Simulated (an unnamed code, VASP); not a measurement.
**SiRu in two plane-wave programs**

One calculation is typed for both programs; each brings its own data sets. How far apart do they land? The cell is taken from a series of runs on this material, whose earlier steps may have relaxed, scaled, displaced or heated it; both programs get it as it stands.

Method: plane waves, with VASP 6.6.1 beside it; PBEsol, in the unnamed code.

## Step 1: Starting point

It takes space group Pm-3m (No. 221, cubic). The conventional cell has a = 2.916 Å, b = 2.916 Å, c = 2.916 Å, α = 90.00°, β = 90.00°, γ = 90.00°. Si has 8 Ru at 2.53 Å nearest. Ru has 8 Si at 2.53 Å nearest. Farther neighbours are not listed.

## Step 2: unnamed code: relaxation of cell and atoms, PBEsol

The unnamed code runs on its default PAW (the set named soft_2) files.

The relaxed volume is the usual yardstick between codes: in a stiff, nearly cubic crystal its relative difference is about their pressure difference at one cell divided by the bulk modulus.

The input, input.yaml:

```yaml
crystal:
  lattice:
    - [2.91612407, 0.0, 0.0]
    - [0.0, 2.91612407, 0.0]
    - [0.0, 0.0, 2.91612407]
  atoms:
    - { symbol: Si, position: [0.5, 0.5, 0.5] }
    - { symbol: Ru, position: [0.0, 0.0, 0.0] }
kpoints:
  mp_grid: { grid: [12, 12, 12] }
hamiltonian:
  xc: pbesol
scf:
  occupations: { method: gaussian, width: 0.1 }
output:
  forces: true
  stress: true
  eigenvalues: true
relax:
  adjacent_minimum: "off"
  f_tol: 0.005
  max_steps: 60
  cell: { stress_tol: 0.03 }
```

Launch:

```console
> dft run input.yaml --threads 4 --pin off --max-ram 8192MiB --backend cpu --events-out ev --progress --plain --runs-dir out
```

Numbers of over 12 decimals in the logs are rounded to 6 here.

Log:

```text
Engine: dft, aarch64-unknown-linux-gnu
Pseudopotentials: kind: paw
Pseudopotential: Si, paw, valence charge 4, recommended cutoff 420 eV (normal), Si.paw
Pseudopotential: Ru, paw, valence charge 16, recommended cutoff 420 eV (normal), Ru.paw
Functional definition: PBEsol
  exchange = pbesol_x
  correlation = pbesol_c
Crystal: 2 atoms, lattice volume = 24.798 Å³
Basis set: ecut = 420 eV, 461 PW (Γ), exchange–correlation on 40×40×40 points (8 copies of the dense FFT grid, shifted against one another)
Bands: 14, of which v1, the nominal top of the filled ones, is band 10 counted from 1 (9 counted from 0)
Symmetry: 48 space group operations
Space group: Pm-3m (ITA 221), of the structure as read, at distance tolerance 2.9e-5 Å
k-points: 84 of 1728
Non-local potential: Si, projectors of the file, l = 0: 2, l = 1: 2, l = 2: 2
Non-local potential: Ru, projectors of the file, l = 0: 3, l = 1: 2, l = 2: 2, l = 3: 1
PAW form: soft (Blöchl's): semilocal exchange-correlation on the pseudo side does not see the compensation charge
PAW frozen core: Si, regenerated for the run's functional, and the local potential with it (the file was generated under x = pbe(κ = 0.804, μ = 0.219515), c = pbe(β = 0.066725))
PAW frozen core: Ru, regenerated for the run's functional, and the local potential with it (the file was generated under x = pbe(κ = 0.804, μ = 0.219515), c = pbe(β = 0.066725))
PAW one-centre angular grid: Si, 110 points (default); XC on 64 Gauss nodes
PAW one-centre angular grid: Ru, 590 points (default); XC on 64 Gauss nodes
Initial density: superposition of atomic densities (neutral atoms: chi_scale 0, normalization atom), corrected by the library's trained network
Initial wavefunctions: pseudopotential atomic-orbital guess
Functional: x = pbesol(κ = 0.804, μ = 0.123457), c = pbesol(β = 0.046)
SCF iter   1: F=—  HF=-6439.431522 eV  |F-HF|=—  |Δ(HF+E_count)|=         —  Δρ=1.00e-2  dr2=2.84e-2  ethr=1.77e-3  ⟨swp⟩=5.1  Hψ=6451  notcnv=0
preconditioner: auto → none  [metal: Δε(μ)=0.077 eV  Ē_g=9.027 eV  σ=0.100 eV  W_gap=0.37  n_scr=6 (ndim 8)  ℏωp=25.8 eV  f_vac=0.000  D(μ)=0.46/eV (n_scr^D=0)  sad-step TF]
SCF iter   2: F=—  HF=-6439.426885 eV  |F-HF|=—  |Δ(HF+E_count)|=   4.64e-3  Δρ=5.83e-3  dr2=1.05e-2  ethr=1.42e-4  ⟨swp⟩=1.0  Hψ=1850  notcnv=0
SCF iter   3: F=—  HF=-6439.424604 eV  |F-HF|=—  |Δ(HF+E_count)|=   2.28e-3  Δρ=5.44e-4  dr2=5.03e-5  ethr=5.25e-5  ⟨swp⟩=2.5  Hψ=1689  notcnv=0
SCF iter   4: F=—  HF=-6439.424640 eV  |F-HF|=—  |Δ(HF+E_count)|=   3.64e-5  Δρ=1.36e-4  dr2=3.86e-6  ethr=2.52e-7  ⟨swp⟩=2.0  Hψ=1807  notcnv=0
iter 5 did not close the SCF: its close was put off for the readings that it lacked (scf_convergence_deferred on its scf_iter line)
SCF iter   5: F=-6439.424640 eV  HF=-6439.424640 eV  |F-HF|=2.44e-8  |Δ(HF+E_count)|=   5.84e-7  Δρ=1.45e-5  dr2=3.88e-8  ethr=1.93e-8  ⟨swp⟩=2.7  Hψ=1860  notcnv=0
SCF iter   6: F=-6439.424640 eV  HF=-6439.424640 eV  |F-HF|=2.86e-10  |Δ(HF+E_count)|=   6.12e-9  Δρ=1.73e-6  dr2=3.98e-10  ethr=1.94e-10  ⟨swp⟩=2.2  Hψ=3993  notcnv=0
SCF 1 converged in 6 iterations: F = -6439.424640 eV  dr2 = 3.98e-10
  greatest PAW one-centre occupation: 0.999 electrons in one spin orbital (limit 2), on the Ru atom at site 1 (counted from 0), in its partial waves of l = 0
relax step   1: F+E_penalty+E_count = -6439.42463985 eV  Δ(F+E_penalty+E_count) = +0.000e0 eV  max|allowed force component| = 5.062e-30 eV/Å  Δτ_max = 0.0000 Å  P = -1.796 GPa  Ω = 24.798 Å³  (6 SCF iters, dr2 threshold 1.00e-7 eV, accepted)
[...]
relax step   2: F+E_penalty+E_count = -6439.42560577 eV  Δ(F+E_penalty+E_count) = -9.659e-4 eV  max|allowed force component| = 1.561e-31 eV/Å  Δτ_max = 0.0000 Å  P = +0.271 GPa  Ω = 24.608 Å³  energy of the carried Pulay correction = +5.340e-5 eV  (6 SCF iters, dr2 threshold 2.00e-7 eV, accepted)
[...]
relax step   3: F+E_penalty+E_count = -6439.42561945 eV  Δ(F+E_penalty+E_count) = -1.368e-5 eV  max|allowed force component| = 1.397e-31 eV/Å  Δτ_max = 0.0000 Å  P = -0.003 GPa  Ω = 24.633 Å³  energy of the carried Pulay correction = +4.642e-5 eV  (6 SCF iters, dr2 threshold 1.84e-7 eV, accepted)
[...]
relax step   4: F+E_penalty+E_count = -6439.42557665 eV  Δ(F+E_penalty+E_count) = +4.279e-5 eV  max|allowed force component| = 1.479e-31 eV/Å  Δτ_max = 0.0000 Å  P = -0.003 GPa  Ω = 24.633 Å³  stress off target by 3.05e-3 GPa  SCF on the basis re-selected at this cell (its energy is not comparable with the rows above)  (8 SCF iters)
basis re-selected at this cell: Δ(F+E_penalty+E_count) = +4.279e-5 eV, ΔP = +0.000 GPa vs the last step (what re-selecting the basis moved, of the pressure what is left beyond the Pulay correction that the steps carried, after the strain that the cell walked since its last selection, with what the two solves' SCF thresholds leave and, on support functions, any second-order correction that the steps lacked; it is no m [...]
SCF converged after 8 iterations
Free energy (F): -6439.425577 eV
Harris-Foulkes:  -6439.425577 eV  (|F-HF|=0.00e0)
Internal energy: -6439.423377 eV  (E = F + TS)
E sigma→0 (E₀):  -6439.424477 eV
Entropy (-TS):   -0.002199 eV (-1.100 meV/atom)
Fermi energy:    19.721826 eV
--- Per-component energies (eV) ---
  E_band       = -65.448655
  E_kinetic    = 563.671251
  E_local      = -1643.121937  (includes V_loc(G=0)·N_el)
  E_nonlocal   = 370.241601
  E_hartree    = 580.008655
  E_xc         = -247.846797
  E_vxc        = -290.432608  (∫ρ·V_xc dr)
  E_paw        = -3898.998540  (= ΣΔE_a)
  E_vpaw       = -225.824047  (= ΣTr[D̂ρ^β])
  E_aug_tail   = -0.000225  (compensation charges beyond the density's cutoff)
  E_ewald      = -2163.662243
  E_core_change = 0.284857  (= ΣΔE_core)
  E_smearing   = -0.002199  (= −TS)
  E_closure    = 0.000000  (closes the sum)
  Σ components = -6439.425577   (vs F -6439.425577, Δ=0.00e0)
--- Forces (eV/Å), atoms counted from 1 ---
  atom   1  Si    -0.00000000     0.00000000     0.00000000
  atom   2  Ru     0.00000000    -0.00000000     0.00000000
  max |Σ_I F_I| component: 9.86e-32 eV/Å
--- Stress (GPa, compression-positive) ---
       -0.003054       0.000000       0.000000
        0.000000      -0.003054      -0.000000
        0.000000      -0.000000      -0.003054
  P = ⅓ Tr σ = -0.0031 GPa (-0.031 kbar)
--- Band table (eV; the first three rows and the last of 84) ---
  k-point 0: bands = [... 6 lower, 14.4577, 18.7806, 18.7806, 18.7806, 22.3295, 22.3295, 22.3295, 29.1194]
  k-point 1: bands = [... 6 lower, 14.5142, 18.4908, 18.4908, 18.8025, 21.8444, 22.7166, 22.7166, 28.7711]
  k-point 2: bands = [... 6 lower, 14.6745, 17.8781, 17.8781, 18.8630, 20.9319, 23.6270, 23.6270, 27.9115]
  k-point 83: bands = [... 6 lower, 12.4976, 16.5073, 20.4825, 20.4825, 22.4557, 22.4557, 22.4557, 26.2124]
--- Relaxed structure (3 steps of the walk, 3 accepted, 1 SCFs on fresh bases) ---
  F+E_penalty+E_count = -6439.42557665 eV   max|allowed force component| = 1.479e-31 eV/Å   (the final SCF, on the basis selected at the relaxed cell)
  cell:  # Å, volume = 24.6330 Å³
    - [2.909637, 0, 0]
    - [0, 2.909637, 0.0]
    - [0, 0.0, 2.909637]
  atoms:
    - { symbol: Si, position: [0.5, 0.5, 0.5] }
    - { symbol: Ru, position: [0, 0, 0] }
```

It took 1.9 s on 4 threads of Arm Neoverse V2, shared host; peak memory 0.32 GiB.

## Step 3: VASP: relaxation of cell and atoms, PBEsol

The same cell, functional, mesh and smearing now go to VASP, with its own data sets.

Lines of VASP's logs that name or quote its potential files are left out.

The input, INCAR:

```
SYSTEM = SiRu
PREC = Accurate
ENCUT = 500
EDIFF = 1E-07
NELM = 120
ISMEAR = 0
SIGMA = 0.1
LREAL = .FALSE.
ALGO = Normal
GGA = PS
NBANDS = 15
LASPH = .TRUE.
LORBIT = 11
LWAVE = .FALSE.
LCHARG = .FALSE.
ISIF = 3
IBRION = 2
NSW = 80
EDIFFG = -0.005
GGA_COMPAT = .FALSE.
NELMIN = 4
```

The input, POSCAR:

```
SiRu
1.0
    2.9161240000      0.0000000000      0.0000000000
    0.0000000000      2.9161240000      0.0000000000
    0.0000000000      0.0000000000      2.9161240000
Si Ru
1 1
Direct
    0.5000000000      0.5000000000      0.5000000000
    0.0000000000      0.0000000000      0.0000000000
```

The input, KPOINTS:

```
Automatic mesh
0
Gamma
12 12 12
0 0 0
```

Potentials, in the order of the species: Si and Ru_pv (PBE family, release 64).

Launch:

```console
> mpirun -np 1 vasp_std
```

Log:

```text
[banner, memory and clock lines left out]
running    1 mpi-ranks, on    1 nodes
 distrk:  each k-point on    1 cores,    1 groups
 distr:  one band on    1 cores,    1 groups

 POSCAR found type information on POSCAR SiRu
 POSCAR found :  2 types and       2 ions
|                                                                             |
|               ----> ADVICE to this user running VASP <----                  |
|                                                                             |
|     You enforced a specific xc type in the INCAR file but a different       |
|     [... a line on the potential file left out ...]
|     I HOPE YOU KNOW WHAT YOU ARE DOING!                                     |
|                                                                             |

 LDA part: xc-table for (Slater+PW92), standard interpolation
 POSCAR, INCAR and KPOINTS ok, starting setup
 FFT: planning ... GRIDC
 FFT: planning ... GRID_SOFT
 FFT: planning ... GRID
 WAVECAR not read
 entering main loop
       N       E                     dE             d eps       ncg     rms          rms(c)
DAV:   1     0.120110297489E+03    0.12011E+03   -0.98518E+03  2528   0.115E+03
DAV:   2    -0.160182567771E+02   -0.13613E+03   -0.13144E+03  2814   0.319E+02
DAV:   3    -0.181515190352E+02   -0.21333E+01   -0.21238E+01  3143   0.413E+01
DAV:   4    -0.181656457436E+02   -0.14127E-01   -0.14122E-01  3011   0.344E+00
DAV:   5    -0.181659304313E+02   -0.28469E-03   -0.28468E-03  3419   0.369E-01    0.179E+01
DAV:   6    -0.174935075429E+02    0.67242E+00   -0.33847E+00  2779   0.202E+01    0.406E+00
DAV:   7    -0.173698280052E+02    0.12368E+00   -0.36168E-01  2695   0.680E+00    0.393E+00
DAV:   8    -0.173453287853E+02    0.24499E-01   -0.53739E-02  2968   0.183E+00    0.349E-01
DAV:   9    -0.173452575897E+02    0.71196E-04   -0.10882E-03  3199   0.218E-01    0.257E-01
DAV:  10    -0.173452271207E+02    0.30469E-04   -0.26404E-04  2870   0.187E-01    0.376E-02
DAV:  11    -0.173452145791E+02    0.12542E-04   -0.32585E-05  3101   0.670E-02    0.127E-02
DAV:  12    -0.173452141238E+02    0.45532E-06   -0.35375E-07  3181   0.552E-03    0.511E-03
DAV:  13    -0.173452139693E+02    0.15442E-06   -0.41818E-08  2142   0.172E-03    0.754E-04
DAV:  14    -0.173452139528E+02    0.16583E-07   -0.46001E-09  1799   0.663E-04
   1 F= -.17345214E+02 E0= -.17344110E+02  d E =-.173452E+02
 curvature:   0.00 expect dE= 0.000E+00 dE for cont linesearch  0.000E+00
 trial: gam= 0.00000 g(F)=  0.000E+00 g(S)=  0.434E-02 ort = 0.000E+00 (trialstep = 0.100E+01)
 search vector abs. value=  0.434E-02
 bond charge predicted
       N       E                     dE             d eps       ncg     rms          rms(c)
DAV:   1    -0.174458598381E+02   -0.10065E+00   -0.15032E+00  2569   0.151E+01    0.336E+00
DAV:   2    -0.173580555979E+02    0.87804E-01   -0.50182E-01  2520   0.780E+00    0.112E+00
DAV:   3    -0.173436217770E+02    0.14434E-01   -0.33140E-02  2590   0.201E+00    0.248E-01
DAV:   4    -0.173428709379E+02    0.75084E-03   -0.44420E-03  2793   0.513E-01    0.122E-01
DAV:   5    -0.173429161607E+02   -0.45223E-04   -0.59393E-05  3169   0.695E-02    0.823E-02
DAV:   6    -0.173429514823E+02   -0.35322E-04   -0.40804E-05  2849   0.524E-02    0.112E-02
DAV:   7    -0.173429506445E+02    0.83776E-06   -0.90164E-07  3139   0.941E-03    0.257E-03
DAV:   8    -0.173429502165E+02    0.42806E-06   -0.32612E-08  2192   0.164E-03    0.375E-04
DAV:   9    -0.173429502450E+02   -0.28489E-07   -0.38894E-09  1505   0.561E-04
   2 F= -.17342950E+02 E0= -.17341864E+02  d E =0.226371E-02
 trial-energy change:    0.002264  1 .order    0.002330   -0.004341    0.009000
 step:   0.3319(harm=  0.3254)  dis= 0.00000  next Energy=   -17.345937 (dE=-0.723E-03)
 bond charge predicted
       N       E                     dE             d eps       ncg     rms          rms(c)
DAV:   1    -0.173926285083E+02   -0.49678E-01   -0.67549E-01  2541   0.102E+01    0.208E+00
DAV:   2    -0.173535766502E+02    0.39052E-01   -0.23447E-01  2527   0.534E+00    0.712E-01
DAV:   3    -0.173462359695E+02    0.73407E-02   -0.16193E-02  2541   0.140E+00    0.159E-01
DAV:   4    -0.173459275384E+02    0.30843E-03   -0.20375E-03  2793   0.323E-01    0.601E-02
DAV:   5    -0.173459303256E+02   -0.27871E-05   -0.33746E-05  3001   0.506E-02    0.544E-02
DAV:   6    -0.173459424929E+02   -0.12167E-04   -0.15179E-05  2940   0.359E-02    0.839E-03
DAV:   7    -0.173459422334E+02    0.25953E-06   -0.97514E-07  3149   0.100E-02    0.429E-03
DAV:   8    -0.173459424276E+02   -0.19428E-06   -0.29005E-08  1695   0.182E-03    0.213E-04
DAV:   9    -0.173459424505E+02   -0.22888E-07   -0.25700E-09  1442   0.477E-04
   3 F= -.17345942E+02 E0= -.17344844E+02  d E =-.728498E-03
 curvature:  -0.16 expect dE=-0.619E-09 dE for cont linesearch -0.619E-09
 trial: gam= 0.00000 g(F)=  0.744E-65 g(S)=  0.381E-08 ort =-0.406E-05 (trialstep = 0.866E+00)
 search vector abs. value=  0.391E-08
 reached required accuracy - stopping structural energy minimisation
```

From OUTCAR (step 3):

```text
ion  position               nearest neighbor table
   1  0.500  0.500  0.500-   2 2.53   2 2.53   2 2.53   2 2.53   2 2.53   2 2.53   2 2.53   2 2.53

  LATTYP: Found a simple cubic cell.
 ALAT       =     2.9161240000

 Subroutine GETGRP returns: Found 48 space group operations
 (whereof 48 operations were pure point group operations)

The static configuration has the point symmetry O_h .

 Found     84 irreducible k-points:

   k-points           NKPTS =     84   k-points in BZ     NKDIM =     84   number of bands    NBANDS=     15

   dimension x,y,z NGX =    24 NGY =   24 NGZ =   24
   dimension x,y,z NGXF=    48 NGYF=   48 NGZF=   48

   ENCUT  =  500.0 eV  36.75 Ry    6.06 a.u.   5.32  5.32  5.32*2*pi/ulx,y,z

   NELECT =      18.0000    total number of electrons

 k-points in reciprocal lattice and weights: Automatic mesh
   0.00000000  0.00000000  0.00000000       0.001
   0.08333333  0.00000000  0.00000000       0.003
   0.16666667  0.00000000  0.00000000       0.003
   0.25000000  0.00000000  0.00000000       0.003
   0.33333333  0.00000000  0.00000000       0.003
   0.41666667  0.00000000  0.00000000       0.003
   0.50000000  0.00000000  0.00000000       0.002
   0.08333333  0.08333333  0.00000000       0.007
   0.16666667  0.08333333  0.00000000       0.014
[...]
0.50000000  0.50000000  0.41666667       0.003
   0.50000000  0.50000000  0.50000000       0.001

 average (electrostatic) potential at core
       1 -76.4118       2 -66.2696

 E-fermi :  13.4869

 k-point     1 :       0.0000    0.0000    0.0000
  band No.  band energies     occupation
    ...
      5       8.2292      2.00000
      6       8.2292      2.00000
      7      12.5473      2.00000
      8      12.5473      2.00000
      9      12.5473      2.00000
     10      16.0959      0.00000
     11      16.0959      0.00000
     12      16.0959      0.00000
     13      22.9000      0.00000
     14      22.9000      0.00000
    ...

 k-point     2 :       0.0833    0.0000    0.0000
  band No.  band energies     occupation
    ...
      5       8.2419      2.00000
      6       8.2857      2.00000
      7      12.2579      2.00000
      8      12.2579      2.00000
      9      12.5692      2.00000
     10      15.6102      0.00000
     11      16.4828      0.00000
     12      16.4828      0.00000
     13      22.5533      0.00000
     14      23.2697      0.00000
    ...

 k-point     3 :       0.1667    0.0000    0.0000
  band No.  band energies     occupation
    ...
      5       8.1841      2.00000
      6       8.4461      2.00000
      7      11.6459      2.00000
      8      11.6459      2.00000
      9      12.6297      2.00000
     10      14.6968      0.00000
     11      17.3932      0.00000
     12      17.3932      0.00000
     13      21.6957      0.00000
     14      23.7332      0.00000
    ...

  Total        0.0002293      0.0002293      0.0002293      0.0000000      0.0000000      0.0000000
  in kB        0.0149045      0.0149045      0.0149045      0.0000000      0.0000000      0.0000000
  external PRESSURE =       0.0149045 kB  Pullay stress =       0.0000000 kB

  energy-cutoff  :      500.00
  volume of cell :       24.65
      direct lattice vectors                 reciprocal lattice vectors
     2.910405453  0.000000000  0.000000000     0.343594738 -0.000000000 -0.000000000
     0.000000000  2.910405453  0.000000000    -0.000000000  0.343594738 -0.000000000
     0.000000000  0.000000000  2.910405453    -0.000000000 -0.000000000  0.343594738

 POSITION                                       TOTAL-FORCE (eV/Angst)
 -----------------------------------------------------------------------------------
      1.45520      1.45520      1.45520         0.000000     -0.000000      0.000000
      0.00000      0.00000      0.00000        -0.000000      0.000000      0.000000
 -----------------------------------------------------------------------------------
    total drift:                                0.000000      0.000000      0.000000

  FREE ENERGIE OF THE ION-ELECTRON SYSTEM (eV)
  ---------------------------------------------------
  free  energy   TOTEN  =       -17.3459424505 eV

  energy  without entropy=      -17.3437461824  energy(sigma->0) =      -17.34484432

 reached required accuracy - stopping structural energy minimisation

 total charge
# of ion       s       p       d       tot
------------------------------------------
    1        0.728   0.844   0.000   1.572
    2        0.336   6.319   6.258  12.913
--------------------------------------------------
tot          1.064   7.163   6.258  14.485

[... 3 further parts left out ...]
```

## Step 4: Side by side

Known differences besides the potentials themselves: the data sets hold 20 valence electrons in the unnamed code (on its default PAW (the set named soft_2) files) and 18 in VASP; the cutoff is 420 eV in the unnamed code and 500 eV in VASP; the unnamed code makes its cores anew for this functional, VASP keeps those of its PBE data sets; the unnamed code adds a Pulay correction to the stress that steers its cell, VASP none. Total energies have different zeros and are not compared.

Compared:

```
                                         quantity  unnamed  VASP  difference
                                      volume (Å³)   24.63  24.65     -0.08 %
edge a after relaxation, in the typed setting (Å)   2.910  2.910     -0.03 %
```

## Step 5: Outcome

| Property | Result |
| --- | --- |
| difference in volume (relaxation of cell and atoms, PBEsol) | -0.079 % |

The difference in volume is -0.079 % (relaxation of cell and atoms, PBEsol), within the 1.2 % picked in this series as the mark of a large difference, as far as the stopping tolerances let one tell. The data sets hold unlike numbers of valence electrons (20 in the unnamed code and 18 in VASP), so part of the differences may come from the potentials. 2 further pairs of this series are not shown here. Such differences can come from data sets, numerical settings and the points named under the comparisons, not from the functional's error against experiment.

[Lines on the potential files, build, host, timing and source positions are cut from VASP's logs without a mark.]

[Logs are printed without paths, hosts, clocks, repeated set-up lines and the standing remarks that a program may print on its own settings, such as how far it seeks lower states.]

[Hosts, paths, dates, database ids (printed as entryN), source tags and the programs' standing remarks are cut or masked in the printed files.]

[VASP runs that did not converge can be left out without a line of their own.]
